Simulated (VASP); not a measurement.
# NbAu2 in VASP: a series of runs

The runs below take NbAu2 through molecular dynamics, single point, with PBEsol.

All numbers are computed with VASP 6.6.1; they aren't measurements. Logs are shortened: lines on timing, memory, paths and dates and some standing lists are left out, and cuts for length are marked.

## 1. The cell of the first run

Symmetry: P6/mmm, No. 191, hexagonal system. Conventional cell: a = 4.610 Å, b = 4.610 Å, c = 2.720 Å, α = 90.00°, β = 90.00°, γ = 120.00°. Within 3.6 Å of Nb (site symmetry 6/mmm) lie 2 Nb at 2.72 Å and 12 Au at 2.99 Å. Au (site symmetry -6m2) has 5 Au at 2.66 to 2.72 Å and 6 Nb at 2.99 Å within 3.5 Å.

## 2. Molecular dynamics, PBEsol

Input file INCAR:

```
ALGO = Normal
ANDERSEN_PROB = 0.0
EDIFF = 1E-5
ENCUT = 520
GGA = PS
IBRION = 0
ISIF = 2
ISMEAR = -1
ISYM = 0
LASPH = T
LCHARG = F
LREAL = F
LWAVE = F
MDALGO = 1
NELM = 100
NELMIN = 4
NSW = 30
POTIM = 2.0
PREC = Accurate
RANDOM_SEED = 142226 0 0
SIGMA = 0.08
TEBEG = 300.0
TEEND = 300.0
```

Input file KPOINTS:

```
k-points
0
Gamma
  5 5 7
```

Input file POSCAR:

```
NbAu2
1.0
    4.6100000000      0.0000000000      0.0000000000
   -2.3050000000      3.9923771114      0.0000000000
    0.0000000000      0.0000000000      2.7200000000
Nb Au
1 2
Direct
    0.0000000000      0.0000000000      0.0000000000
    0.3333333333      0.6666666667      0.5000000000
    0.6666666667      0.3333333333      0.5000000000
```

Potentials or basis: VASP PAW PBE potentials, release 64 (Nb_sv, Au).

The run is started by

```sh
$ cat potpaw_PBE.64/Nb_sv/POTCAR potpaw_PBE.64/Au/POTCAR > POTCAR
$ mpirun -np 1 vasp_std > vasp.out
```

OUTCAR:

```text
EDIFF = 1E-5
   ENCUT = 520
   GGA = PS
   IBRION = 0
   ISIF = 2
   ISMEAR = -1
   ISYM = 0
   LASPH = T
   LREAL = F
   NELM = 100
   NELMIN = 4
   NSW = 30
   POTIM = 2.0
   PREC = Accurate
   TEBEG = 300.0

 ion  position               nearest neighbor table
   1  0.000  0.000  0.000-   2 2.99   3 2.99   2 2.99   3 2.99   2 2.99   2 2.99   3 2.99   3 2.99
                             3 2.99   3 2.99   2 2.99   2 2.99
   2  0.333  0.667  0.500-   3 2.66   3 2.66   3 2.66   1 2.99   1 2.99   1 2.99   1 2.99   1 2.99
                             1 2.99
   3  0.667  0.333  0.500-   2 2.66   2 2.66   2 2.66   1 2.99   1 2.99   1 2.99   1 2.99   1 2.99
                             1 2.99

IMPORTANT INFORMATION: All symmetrisations will be switched off!
NOSYMM: (Re-)initialisation of all symmetry stuff for point group C_1.

----------------------------------------------------------------------------------------

                                     Primitive cell

  volume of cell :      50.0612

  direct lattice vectors                    reciprocal lattice vectors
     4.610000000  0.000000000  0.000000000     0.216919740  0.125238670  0.000000000
    -2.305000000  3.992377111  0.000000000     0.000000000  0.250477340  0.000000000
     0.000000000  0.000000000  2.720000000     0.000000000  0.000000000  0.367647059

  length of vectors
     4.610000000  4.610000000  2.720000000     0.250477340  0.250477340  0.367647059

  position of ions in fractional coordinates (direct lattice)
     0.000000000  0.000000000  0.000000000
     0.333333333  0.666666667  0.500000000
     0.666666667  0.333333333  0.500000000

  ion indices of the primitive-cell ions
   primitive index   ion index
                 1           1
                 2           2
                 3           3

----------------------------------------------------------------------------------------

 KPOINTS: k-points

Automatic generation of k-mesh.
 Grid dimensions read from file:
 generate k-points for:    5    5    7

 Generating k-lattice:

  Cartesian coordinates                     Fractional coordinates (reciprocal lattice)
     0.043383948  0.025047734  0.000000000     0.200000000 -0.000000000  0.000000000
     0.000000000  0.050095468  0.000000000     0.000000000  0.200000000  0.000000000
     0.000000000  0.000000000  0.052521008     0.000000000  0.000000000  0.142857143

  Length of vectors
     0.050095468  0.050095468  0.052521008

  Shift w.r.t. Gamma in fractional coordinates (k-lattice)
     0.000000000  0.000000000  0.000000000

 Subroutine IBZKPT returns following result:
 ===========================================

 Found     88 irreducible k-points:

 Following reciprocal coordinates:
            Coordinates               Weight
  0.000000  0.000000  0.000000      1.000000
  0.200000  0.000000  0.000000      2.000000
  0.000000  0.200000  0.000000      2.000000
 -0.200000  0.200000  0.000000      2.000000
  0.400000  0.000000  0.000000      2.000000
  0.000000  0.400000  0.000000      2.000000
[... 16 lines left out ...]
 -0.400000  0.400000  0.142857      2.000000
 -0.400000 -0.000000  0.142857      2.000000
 [... further k-points ...]
   k-points           NKPTS =     88   k-points in BZ     NKDIM =     88   number of bands    NBANDS=     21
   number of dos      NEDOS =    301   number of ions     NIONS =      3
   total plane-waves  NPLWV =  25920
   dimension x,y,z NGX =    36 NGY =   36 NGZ =   20
   dimension x,y,z NGXF=    72 NGYF=   72 NGZF=   40
   ions per type =               1   2
   NGX,Y,Z   is equivalent  to a cutoff of  12.98, 12.98, 12.22 a.u.
   NGXF,Y,Z  is equivalent  to a cutoff of  25.96, 25.96, 24.45 a.u.
 SYSTEM =  unknown system
   PREC   = accura    normal or accurate (medium, high low for compatibility)
   ISTART =      0    job   : 0-new  1-cont  2-samecut
   ICHARG =      2    charge: 1-file 2-atom 10-const
   ISPIN  =      1    spin polarized calculation?
   LNONCOLLINEAR =      F non collinear calculations
   LSORBIT =      F    spin-orbit coupling
   LASPH  =      T    aspherical Exc in radial PAW
   ENCUT  =  520.0 eV  38.22 Ry    6.18 a.u.   8.57  8.57  5.06*2*pi/ulx,y,z
   NELM   =    100;   NELMIN=  4; NELMDL= -5     # of ELM steps
   EDIFF  = 0.1E-04   stopping-criterion for ELM
   LREAL  =      F    real-space projection
   EDIFFG = 0.1E-03   stopping-criterion for IOM
   NSW    =     30    number of steps for IOM
   IBRION =      0    ionic relax: 0-MD 1-quasi-New 2-CG
   NFREE  =      0    steps in history (QN), initial steepest desc. (CG)
   ISIF   =      2    stress and relaxation
   ISYM   =      0    0-nonsym 1-usesym 2-fastsym
   POTIM  = 2.0000    time-step for ionic-motion
   TEBEG  =  300.0;   TEEND  = 300.0 temperature during run
   PSTRESS=    0.0 pullay stress
   NELECT =      35.0000    total number of electrons
   NUPDOWN=      -1.0000    fix difference up-down
   EMIN   =  10.00;   EMAX   =-10.00  energy-range for DOS
   EFERMI =   0.00;   METHOD = LEGACY
   ISMEAR =    -1;   SIGMA  =   0.08  broadening in eV -4-tet -1-fermi 0-gaus
   EFERMI_NEDOS =   21; number of points for ismear=-14 and -15
   IALGO  =     38    algorithm
   IMIX   =      4    mixing-type and parameters
     AMIX     =   0.40;   BMIX     =  1.00
     AMIX_MAG =   1.60;   BMIX_MAG =  1.00
  volume/ion in A,a.u.               =      16.69       112.61
  Fermi-wavevector in a.u.,A,eV,Ry     =   1.452994  2.745760 28.724491  2.111191
  Thomas-Fermi vector in A             =   2.570311
   LORBIT       =      0    0 simple, 1 ext, 2 COOP (PROOUT), +10 PAW based schemes
   GGA     = PS    functional components
   LHFCALC =     F    Hartree Fock is set to
   AEXX    =    0.0000 exact exchange contribution
   IVDW    =     0    specifies the selected vdW correction
   LEPSILON=     F    determine dielectric tensor
   LRPA    =     F    only Hartree local field effects (RPA)
 molecular dynamics for ions
 non-spin polarized calculation
  energy-cutoff  :      520.00
  volume of cell :       50.06
 maximum number of plane-waves:      1366
 NGX is ok and might be reduce to    36
   NGX = 17   NGY = 17   NGZ = 11

--------------------------------------- Ionic step        1  -------------------------------------------

 number of electron      34.9999994 magnetization

 Free energy of the ion-electron system (eV)
  ---------------------------------------------------
  ext. energy  EPLUGINS =         0.00000000
  ---------------------------------------------------
  free energy    TOTEN  =       -19.44807891 eV

  energy without entropy =      -19.42794989  energy(sigma->0) =      -19.43801440

------------------------ aborting loop because EDIFF is reached ----------------------------------------

  FORCE on cell =-STRESS in cart. coord.  units (eV):
  Direction    XX          YY          ZZ          XY          YZ          ZX
  --------------------------------------------------------------------------------------
  -------------------------------------------------------------------------------------
  Total        0.3174648      0.3174642      0.2829211      0.0000291      0.0000630      0.0000093
  in kB       10.1602579     10.1602383      9.0547101      0.0009312      0.0020174      0.0002965
  external PRESSURE =       9.7917354 kB  Pullay stress =       0.0000000 kB
[... 118 lines left out ...]
  ENERGY OF THE ELECTRON-ION-THERMOSTAT SYSTEM (eV)
  ---------------------------------------------------
% ion-electron   TOTEN  =       -19.447017  see above
  kinetic energy EKIN   =         0.076538
  kin. lattice  EKIN_LAT=         0.000000  (temperature  296.06 K)
  nose potential ES     =         0.000000
  nose kinetic   EPS    =         0.000000
  ---------------------------------------------------
  total energy   ETOTAL =       -19.370479 eV

[... ionic steps 4 to 27 ...]

--------------------------------------- Ionic step       28  -------------------------------------------

 number of electron      35.0000002 magnetization

------------------------ aborting loop because EDIFF is reached ----------------------------------------

  FORCE on cell =-STRESS in cart. coord.  units (eV):
  Direction    XX          YY          ZZ          XY          YZ          ZX
  --------------------------------------------------------------------------------------
  -------------------------------------------------------------------------------------
  Total        0.3188414      1.2003805      0.5468230     -0.1468116     -0.0898471     -0.0256653
  in kB       10.2043159     38.4174146     17.5007225     -4.6986105     -2.8755007     -0.8214028
  external PRESSURE =      22.0408177 kB  Pullay stress =       0.0000000 kB
[... 71 lines left out ...]
  ENERGY OF THE ELECTRON-ION-THERMOSTAT SYSTEM (eV)
  ---------------------------------------------------
% ion-electron   TOTEN  =       -19.374699  see above
  kinetic energy EKIN   =         0.004320
  kin. lattice  EKIN_LAT=         0.000000  (temperature   16.71 K)
  nose potential ES     =         0.000000
  nose kinetic   EPS    =         0.000000
  ---------------------------------------------------
  total energy   ETOTAL =       -19.370379 eV

--------------------------------------- Ionic step       30  -------------------------------------------

 number of electron      35.0000003 magnetization

 Free energy of the ion-electron system (eV)
  ---------------------------------------------------
  ext. energy  EPLUGINS =         0.00000000
  ---------------------------------------------------
  free energy    TOTEN  =       -19.37578691 eV

  energy without entropy =      -19.35468824  energy(sigma->0) =      -19.36523758

 E-fermi :  11.4056     XC(G=0): -13.0338

 val. band max:       11.3966004234   @ k =  -0.4000   0.2000   0.4286
 cond. band min:      11.4169485629   @ k =   0.0000   0.0000   0.2857
 fundamental gap:      0.0203481395
 Fermi energy:        11.4055929334

 k-point     1 :       0.0000    0.0000    0.0000
  band No.  band energies     occupation
      1     -44.2578      2.00000
      2     -20.4025      2.00000
      3     -20.3991      2.00000
      4     -19.4587      2.00000
      5       1.3273      2.00000
      6       3.8105      2.00000
[... 550 lines left out ...]
      5       3.3432      2.00000
      6       4.0053      2.00000
[... 13 lines left out ...]
     20      12.4844      0.00000
     21      13.3666      0.00000

 [... further k-points ...]

------------------------ aborting loop because EDIFF is reached ----------------------------------------

  FORCE on cell =-STRESS in cart. coord.  units (eV):
  Direction    XX          YY          ZZ          XY          YZ          ZX
  --------------------------------------------------------------------------------------
  -------------------------------------------------------------------------------------
  Total        0.3184609      1.1785698      0.5412812     -0.1395232     -0.0909056     -0.0254725
  in kB       10.1921373     37.7193754     17.3233611     -4.4653507     -2.9093761     -0.8152297
  external PRESSURE =      21.7449579 kB  Pullay stress =       0.0000000 kB
[... 24 lines left out ...]
  ENERGY OF THE ELECTRON-ION-THERMOSTAT SYSTEM (eV)
  ---------------------------------------------------
% ion-electron   TOTEN  =       -19.375787  see above
  kinetic energy EKIN   =         0.005406
  kin. lattice  EKIN_LAT=         0.000000  (temperature   20.91 K)
  nose potential ES     =         0.000000
  nose kinetic   EPS    =         0.000000
  ---------------------------------------------------
  total energy   ETOTAL =       -19.370380 eV
```

Wall time 10 min (1 thread of Intel Xeon 8259CL, shared host); peak memory 0.33 GiB.

Step by step:
```tsv
step	potential energy change (eV)	largest force (eV/Å)	pressure (GPa)	volume (Å³)	temperature (K)
1	0.0000	0.0000	0.98	50.06	300
2	0.0003	0.0527	1.00	50.06	299
3	0.0011	0.1139	1.03	50.06	296
4	0.0024	0.1631	1.04	50.06	291
5	0.0042	0.2268	1.08	50.06	284
6	0.0065	0.2760	1.11	50.06	275
7	0.0092	0.3319	1.16	50.06	265
8	0.0123	0.3830	1.21	50.06	253
9	0.0157	0.4349	1.27	50.06	240
10	0.0195	0.4836	1.33	50.06	225
11	0.0235	0.5309	1.39	50.06	210
12	0.0277	0.5770	1.46	50.06	193
13	0.0320	0.6212	1.53	50.06	177
14	0.0364	0.6633	1.60	50.06	160
15	0.0408	0.7027	1.68	50.06	143
16	0.0452	0.7396	1.75	50.06	126
17	0.0494	0.7740	1.81	50.06	109
18	0.0535	0.8059	1.88	50.06	94
19	0.0573	0.8351	1.94	50.06	79
20	0.0608	0.8613	2.00	50.06	65
21	0.0640	0.8842	2.05	50.06	53
22	0.0668	0.9038	2.09	50.06	42
23	0.0692	0.9203	2.13	50.06	33
24	0.0712	0.9337	2.16	50.06	25
25	0.0726	0.9436	2.19	50.06	20
26	0.0736	0.9500	2.20	50.06	16
27	0.0740	0.9529	2.21	50.06	14
28	0.0740	0.9523	2.20	50.06	14
29	0.0734	0.9484	2.19	50.06	17
30	0.0723	0.9411	2.17	50.06	21
```

Caveat: the PAW data sets were made with another functional, which shifts forces and pressure a little; spin-orbit coupling is left out, which moves the levels of the heavy elements.

(Continued in part 2 of 2.)
